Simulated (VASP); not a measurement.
# CdAu (Pm-3m) in VASP: a series of runs

Runs on CdAu. Level: PBEsol. Tasks: single point.

Everything below comes from runs of VASP 6.6.1. Logs are shortened: lines on timing, memory, paths and dates and some standing lists are left out, and cuts for length are marked.

## (1) The cell of the first run

Symmetry: Pm-3m, No. 221, cubic system. Conventional cell: a = 3.179 Å, b = 3.179 Å, c = 3.179 Å, α = 90.00°, β = 90.00°, γ = 90.00°. Within 3.6 Å of Cd (site symmetry m-3m) lie 8 Au at 2.75 Å and 6 Cd at 3.18 Å. Within 3.6 Å of Au (site symmetry m-3m) lie 8 Cd at 2.75 Å and 6 Au at 3.18 Å.

## (2) Single point, PBEsol (16.07 Å³/atom)

Contents of INCAR:

```
SYSTEM = CdAu
ALGO     = Normal         ! electronic algorithm
EDIFF    = 1E-6           ! SCF threshold, eV
ENCUT    = 520            ! plane-wave cutoff, eV
GGA      = PS             ! functional
ISIF     = 2              ! what is computed and relaxed
ISMEAR   = 0              ! smearing method
LASPH    = .TRUE.         ! aspherical terms in the spheres
LCHARG   = .TRUE.         ! write CHGCAR
LELF     = .TRUE.         ! ELF
LREAL    = .FALSE.        ! projectors in reciprocal space
LVHAR    = .TRUE.       
LWAVE    = .FALSE.        ! write WAVECAR
NBANDS   = 18             ! bands
NELM     = 80             ! most SCF steps
PREC     = Accurate       ! precision mode
SIGMA    = 0.1            ! smearing width, eV
```

Contents of KPOINTS:

```
k-points
0
G
  12 12 12
  0 0 0
```

Contents of POSCAR:

```
CdAu
1.0
    3.1791650484      0.0000000000      0.0000000000
    0.0000000000      3.1791650484      0.0000000000
    0.0000000000      0.0000000000      3.1791650484
Cd Au
1 1
Direct
    0.5000000000      0.5000000000      0.5000000000
    0.0000000000      0.0000000000      0.0000000000
```

Potentials or basis: VASP PAW PBE potentials, release 64 (Cd, Au).

The run is started by

```
$ cat potpaw_PBE.64/Cd/POTCAR potpaw_PBE.64/Au/POTCAR > POTCAR
$ mpirun -np 1 vasp_std > vasp.out
```

OUTCAR:

```text
SYSTEM = CdAu
   EDIFF = 1E-6
   ENCUT = 520
   GGA = PS
   ISIF = 2
   ISMEAR = 0
   LASPH = .TRUE.
   LREAL = .FALSE.
   NELM = 80
   PREC = Accurate

 ion  position               nearest neighbor table
   1  0.500  0.500  0.500-   2 2.75   2 2.75   2 2.75   2 2.75   2 2.75   2 2.75   2 2.75   2 2.75

   2  0.000  0.000  0.000-   1 2.75   1 2.75   1 2.75   1 2.75   1 2.75   1 2.75   1 2.75   1 2.75

  LATTYP: Found a simple cubic cell.
 ALAT       =     3.1791650484

  Lattice vectors:

 A1 = (   3.1791650484,   0.0000000000,   0.0000000000)
 A2 = (   0.0000000000,   3.1791650484,   0.0000000000)
 A3 = (   0.0000000000,   0.0000000000,   3.1791650484)

Analysis of symmetry for initial positions (statically):
=====================================================================
 Subroutine PRICEL returns:
 Original cell was already a primitive cell.

 Routine SETGRP: Setting up the symmetry group for a
 simple cubic supercell.

 Subroutine GETGRP returns: Found 48 space group operations
 (whereof 48 operations were pure point group operations)
 out of a pool of 48 trial point group operations.

The static configuration has the point symmetry O_h .

Analysis of symmetry for dynamics (positions and initial velocities):
=====================================================================
 Subroutine PRICEL returns:
 Original cell was already a primitive cell.

 Routine SETGRP: Setting up the symmetry group for a
 simple cubic supercell.

 Subroutine GETGRP returns: Found 48 space group operations
 (whereof 48 operations were pure point group operations)
 out of a pool of 48 trial point group operations.

The dynamic configuration has the point symmetry O_h .

 Subroutine INISYM returns: Found 48 space group operations
 (whereof 48 operations are pure point group operations),
 and found     1 'primitive' translations

----------------------------------------------------------------------------------------

                                     Primitive cell

  volume of cell :      32.1321

  direct lattice vectors                    reciprocal lattice vectors
     3.179165048  0.000000000  0.000000000     0.314547998  0.000000000  0.000000000
     0.000000000  3.179165048  0.000000000     0.000000000  0.314547998  0.000000000
     0.000000000  0.000000000  3.179165048     0.000000000  0.000000000  0.314547998

  length of vectors
     3.179165048  3.179165048  3.179165048     0.314547998  0.314547998  0.314547998

  position of ions in fractional coordinates (direct lattice)
     0.500000000  0.500000000  0.500000000
     0.000000000  0.000000000  0.000000000

  ion indices of the primitive-cell ions
   primitive index   ion index
                 1           1
                 2           2

----------------------------------------------------------------------------------------

 KPOINTS: k-points

Automatic generation of k-mesh.
 Grid dimensions read from file:
 generate k-points for:   12   12   12

 Generating k-lattice:

  Cartesian coordinates                     Fractional coordinates (reciprocal lattice)
     0.026212333  0.000000000  0.000000000     0.083333333  0.000000000  0.000000000
     0.000000000  0.026212333  0.000000000     0.000000000  0.083333333  0.000000000
     0.000000000  0.000000000  0.026212333     0.000000000  0.000000000  0.083333333

  Length of vectors
     0.026212333  0.026212333  0.026212333

  Shift w.r.t. Gamma in fractional coordinates (k-lattice)
     0.000000000  0.000000000  0.000000000

 Subroutine IBZKPT returns following result:
 ===========================================

 Found     84 irreducible k-points:

 Following reciprocal coordinates:
            Coordinates               Weight
  0.000000  0.000000  0.000000      1.000000
  0.083333  0.000000  0.000000      6.000000
  0.166667  0.000000  0.000000      6.000000
  0.250000  0.000000  0.000000      6.000000
  0.333333  0.000000  0.000000      6.000000
  0.416667  0.000000  0.000000      6.000000
[... 16 lines left out ...]
  0.333333  0.333333  0.000000     12.000000
  0.416667  0.333333  0.000000     24.000000
 [... further k-points ...]
   k-points           NKPTS =     84   k-points in BZ     NKDIM =     84   number of bands    NBANDS=     18
   number of dos      NEDOS =    301   number of ions     NIONS =      2
   total plane-waves  NPLWV =  13824
   dimension x,y,z NGX =    24 NGY =   24 NGZ =   24
   dimension x,y,z NGXF=    48 NGYF=   48 NGZF=   48
   ions per type =               1   1
   NGX,Y,Z   is equivalent  to a cutoff of  12.55, 12.55, 12.55 a.u.
   NGXF,Y,Z  is equivalent  to a cutoff of  25.10, 25.10, 25.10 a.u.
 SYSTEM =  CdAu
   PREC   = accura    normal or accurate (medium, high low for compatibility)
   ISTART =      0    job   : 0-new  1-cont  2-samecut
   ICHARG =      2    charge: 1-file 2-atom 10-const
   ISPIN  =      1    spin polarized calculation?
   LNONCOLLINEAR =      F non collinear calculations
   LSORBIT =      F    spin-orbit coupling
   LASPH  =      T    aspherical Exc in radial PAW
   ENCUT  =  520.0 eV  38.22 Ry    6.18 a.u.   5.91  5.91  5.91*2*pi/ulx,y,z
   NELM   =     80;   NELMIN=  2; NELMDL= -5     # of ELM steps
   EDIFF  = 0.1E-05   stopping-criterion for ELM
   LREAL  =      F    real-space projection
   EDIFFG = 0.1E-04   stopping-criterion for IOM
   NSW    =      0    number of steps for IOM
   IBRION =     -1    ionic relax: 0-MD 1-quasi-New 2-CG
   NFREE  =      0    steps in history (QN), initial steepest desc. (CG)
   ISIF   =      2    stress and relaxation
   ISYM   =      2    0-nonsym 1-usesym 2-fastsym
   POTIM  = 0.5000    time-step for ionic-motion
   TEBEG  =    0.0;   TEEND  =   0.0 temperature during run
   PSTRESS=    0.0 pullay stress
   NELECT =      23.0000    total number of electrons
   NUPDOWN=      -1.0000    fix difference up-down
   EMIN   =  10.00;   EMAX   =-10.00  energy-range for DOS
   EFERMI =   0.00;   METHOD = LEGACY
   ISMEAR =     0;   SIGMA  =   0.10  broadening in eV -4-tet -1-fermi 0-gaus
   EFERMI_NEDOS =   21; number of points for ismear=-14 and -15
   IALGO  =     38    algorithm
   IMIX   =      4    mixing-type and parameters
     AMIX     =   0.40;   BMIX     =  1.00
     AMIX_MAG =   1.60;   BMIX_MAG =  1.00
  volume/ion in A,a.u.               =      16.07       108.42
  Fermi-wavevector in a.u.,A,eV,Ry     =   1.464438  2.767387 29.178770  2.144579
  Thomas-Fermi vector in A             =   2.580414
   LORBIT       =      0    0 simple, 1 ext, 2 COOP (PROOUT), +10 PAW based schemes
   GGA     = PS    functional components
   LHFCALC =     F    Hartree Fock is set to
   AEXX    =    0.0000 exact exchange contribution
   IVDW    =     0    specifies the selected vdW correction
   LEPSILON=     F    determine dielectric tensor
   LRPA    =     F    only Hartree local field effects (RPA)
 non-spin polarized calculation
 Gauss-broadening in eV      SIGMA  =   0.10
  energy-cutoff  :      520.00
  volume of cell :       32.13
 maximum number of plane-waves:       912
 NGX is ok and might be reduce to    24
   NGX = 11   NGY = 11   NGZ = 11

 number of electron      23.0000010 magnetization

 Free energy of the ion-electron system (eV)
  ---------------------------------------------------
  ext. energy  EPLUGINS =         0.00000000
  ---------------------------------------------------
  free energy    TOTEN  =        -5.19459938 eV

  energy without entropy =       -5.19310262  energy(sigma->0) =       -5.19385100

 E-fermi :   7.9308     XC(G=0): -13.0584

 val. band max:        7.9230001521   @ k =   0.3333   0.2500   0.0000
 cond. band min:       8.0513217500   @ k =   0.3333   0.1667   0.1667
 fundamental gap:      0.1283215979
 Fermi energy:         7.9308074200

 k-point     1 :       0.0000    0.0000    0.0000
  band No.  band energies     occupation
      1      -3.2035      2.00000
      2      -2.3465      2.00000
      3      -2.3465      2.00000
      4      -1.2533      2.00000
      5      -1.2533      2.00000
      6      -1.2533      2.00000
[... 10 lines left out ...]
     17      20.8985      0.00000
     18      24.4677      0.00000

 k-point     2 :       0.0833    0.0000    0.0000
  band No.  band energies     occupation
      1      -3.0766      2.00000
      2      -2.3177      2.00000
      3      -2.2908      2.00000
      4      -1.2617      2.00000
      5      -1.2617      2.00000
      6      -1.2375      2.00000
[... 10 lines left out ...]
     17      21.3511      0.00000
     18      24.3684      0.00000

 k-point     3 :       0.1667    0.0000    0.0000
  band No.  band energies     occupation
      1      -2.7102      2.00000
      2      -2.2363      2.00000
      3      -2.1293      2.00000
      4      -1.2840      2.00000
      5      -1.2840      2.00000
      6      -1.1937      2.00000
[... 10 lines left out ...]
     17      22.9504      0.00000
     18      24.1593      0.00000

 k-point     4 :       0.2500    0.0000    0.0000
  band No.  band energies     occupation
      1      -2.1948      2.00000
      2      -2.1187      2.00000
      3      -1.8326      2.00000
      4      -1.3132      2.00000
      5      -1.3132      2.00000
      6      -1.1321      2.00000
[... 375 lines left out ...]
      4      -1.4411      2.00000
      5      -1.1537      2.00000
      6       1.4219      2.00000
[... 10 lines left out ...]
     17      20.4915      0.00000
     18      21.0181      0.00000

 k-point    23 :       0.3333    0.3333    0.0000
  band No.  band energies     occupation
      1      -2.2600      2.00000
      2      -1.9720      2.00000
      3      -1.6538      2.00000
      4      -1.4443      2.00000
      5      -1.1080      2.00000
      6       0.8132      2.00000
[... 10 lines left out ...]
     17      20.9166      0.00000
     18      22.7888      0.00000

 k-point    24 :       0.4167    0.3333    0.0000
  band No.  band energies     occupation
      1      -2.3614      2.00000
      2      -1.9927      2.00000
      3      -1.6909      2.00000
      4      -1.5653      2.00000
      5      -0.9408      2.00000
      6       1.1758      2.00000
[... 10 lines left out ...]
     17      20.4778      0.00000
     18      21.8394      0.00000

 [... further k-points ...]

------------------------ aborting loop because EDIFF is reached ----------------------------------------

  FORCE on cell =-STRESS in cart. coord.  units (eV):
  Direction    XX          YY          ZZ          XY          YZ          ZX
  --------------------------------------------------------------------------------------
  -------------------------------------------------------------------------------------
  Total        4.5151521      4.5151521      4.5151521      0.0000000     -0.0000000      0.0000000
  in kB      225.1353765    225.1353765    225.1353765      0.0000000     -0.0000000      0.0000000
  external PRESSURE =     225.1353765 kB  Pullay stress =       0.0000000 kB

 VOLUME and BASIS-vectors are now :
 -----------------------------------------------------------------------------
  energy-cutoff  :      520.00
  volume of cell :       32.13
      direct lattice vectors                 reciprocal lattice vectors
     3.179165048  0.000000000  0.000000000     0.314547998  0.000000000  0.000000000
     0.000000000  3.179165048  0.000000000     0.000000000  0.314547998  0.000000000
     0.000000000  0.000000000  3.179165048     0.000000000  0.000000000  0.314547998

 POSITION                                       TOTAL-FORCE (eV/Angst)
 -----------------------------------------------------------------------------------
      1.58958      1.58958      1.58958         0.000000      0.000000      0.000000
      0.00000      0.00000      0.00000         0.000000      0.000000      0.000000
 -----------------------------------------------------------------------------------
    total drift:                                0.000000      0.000000     -0.000000

  FREE ENERGIE OF THE ION-ELECTRON SYSTEM (eV)
  ---------------------------------------------------
  free  energy   TOTEN  =        -5.1945993752 eV

  energy  without entropy=       -5.1931026237  energy(sigma->0) =       -5.19385100
```

Wall time 38 s (1 thread of Intel Xeon 8259CL, shared host); peak memory 0.18 GiB.

Results:

* Free energy: -5.1946 eV
* Pressure: 22.5 GPa
* Band gap on the k mesh: zero (an odd number of electrons rules out a gap without spin polarisation)

Caveat: the cell stands under pressure; the PAW data sets were made with another functional, which shifts forces and pressure a little; spin-orbit coupling is left out, which moves the levels of the heavy elements.

## (3) Single point, PBEsol (16.61 Å³/atom)

This run uses another cell than the first one, of 16.61 Å³/atom.

Contents of INCAR:

```
SYSTEM = CdAu
PREC     = Accurate       ! precision mode
ENCUT    = 520            ! plane-wave cutoff, eV
EDIFF    = 1E-7           ! SCF threshold, eV
ISMEAR   = 0              ! smearing method
SIGMA    = 0.1            ! smearing width, eV
LREAL    = .FALSE.        ! projectors in reciprocal space
LASPH    = .TRUE.         ! aspherical terms in the spheres
NELM     = 80             ! most SCF steps
ALGO     = Normal         ! electronic algorithm
ISIF     = 2              ! what is computed and relaxed
LWAVE    = .FALSE.        ! write WAVECAR
LCHARG   = .FALSE.        ! write CHGCAR
GGA      = PS             ! functional
NBANDS   = 18             ! bands
```

Contents of KPOINTS:

```
Automatic mesh
0
G
  12 12 12
  0 0 0
```

Contents of POSCAR:

```
CdAu
1.0
    3.2148889941      0.0000000000      0.0000000000
    0.0000000000      3.2148889941      0.0000000000
    0.0000000000      0.0000000000      3.2148889941
Cd Au
1 1
Direct
    0.5000000000      0.5000000000      0.5000000000
    0.0000000000      0.0000000000      0.0000000000
```

Potentials or basis: VASP PAW PBE potentials, release 64 (Cd, Au).

The run is started by

```
$ cat potpaw_PBE.64/Cd/POTCAR potpaw_PBE.64/Au/POTCAR > POTCAR
$ mpirun -np 1 vasp_std > vasp.out
```

Run time: 42 s. Hardware: 1 thread of Intel Xeon 8259CL, shared host; peak memory 0.18 GiB.

The run converged. Its results:

```yaml
Free_energy: -5.3235 eV
Pressure: 15.3 GPa
Band_gap_on_the_k_mesh: zero (an odd number of electrons rules out a gap without spin polarisation)
```

Levels at points of the mesh, in eV from the Fermi level:
```tsv
k point	band 8	band 9	band 10	band 11	band 12	band 13	band 14	band 15
(0.00, 0.00, 0.00)	-5.43	-3.90	-3.90	-3.90	4.86	4.86	4.86	9.37
(0.50, 0.00, 0.00)	-5.29	-5.13	-5.13	-4.23	-2.79	11.21	11.21	11.43
(0.50, 0.50, 0.00)	-4.05	-4.05	-3.48	-2.19	-2.19	0.73	2.97	11.61
(0.50, 0.50, 0.50)	-6.50	-3.43	-3.43	2.29	2.54	4.05	4.05	4.05
```

Caveat: the cell stands under pressure; the PAW data sets were made with another functional, which shifts forces and pressure a little; spin-orbit coupling is left out, which moves the levels of the heavy elements.

The gap in the log of VASP goes by the Fermi energy; the results here count the filled bands.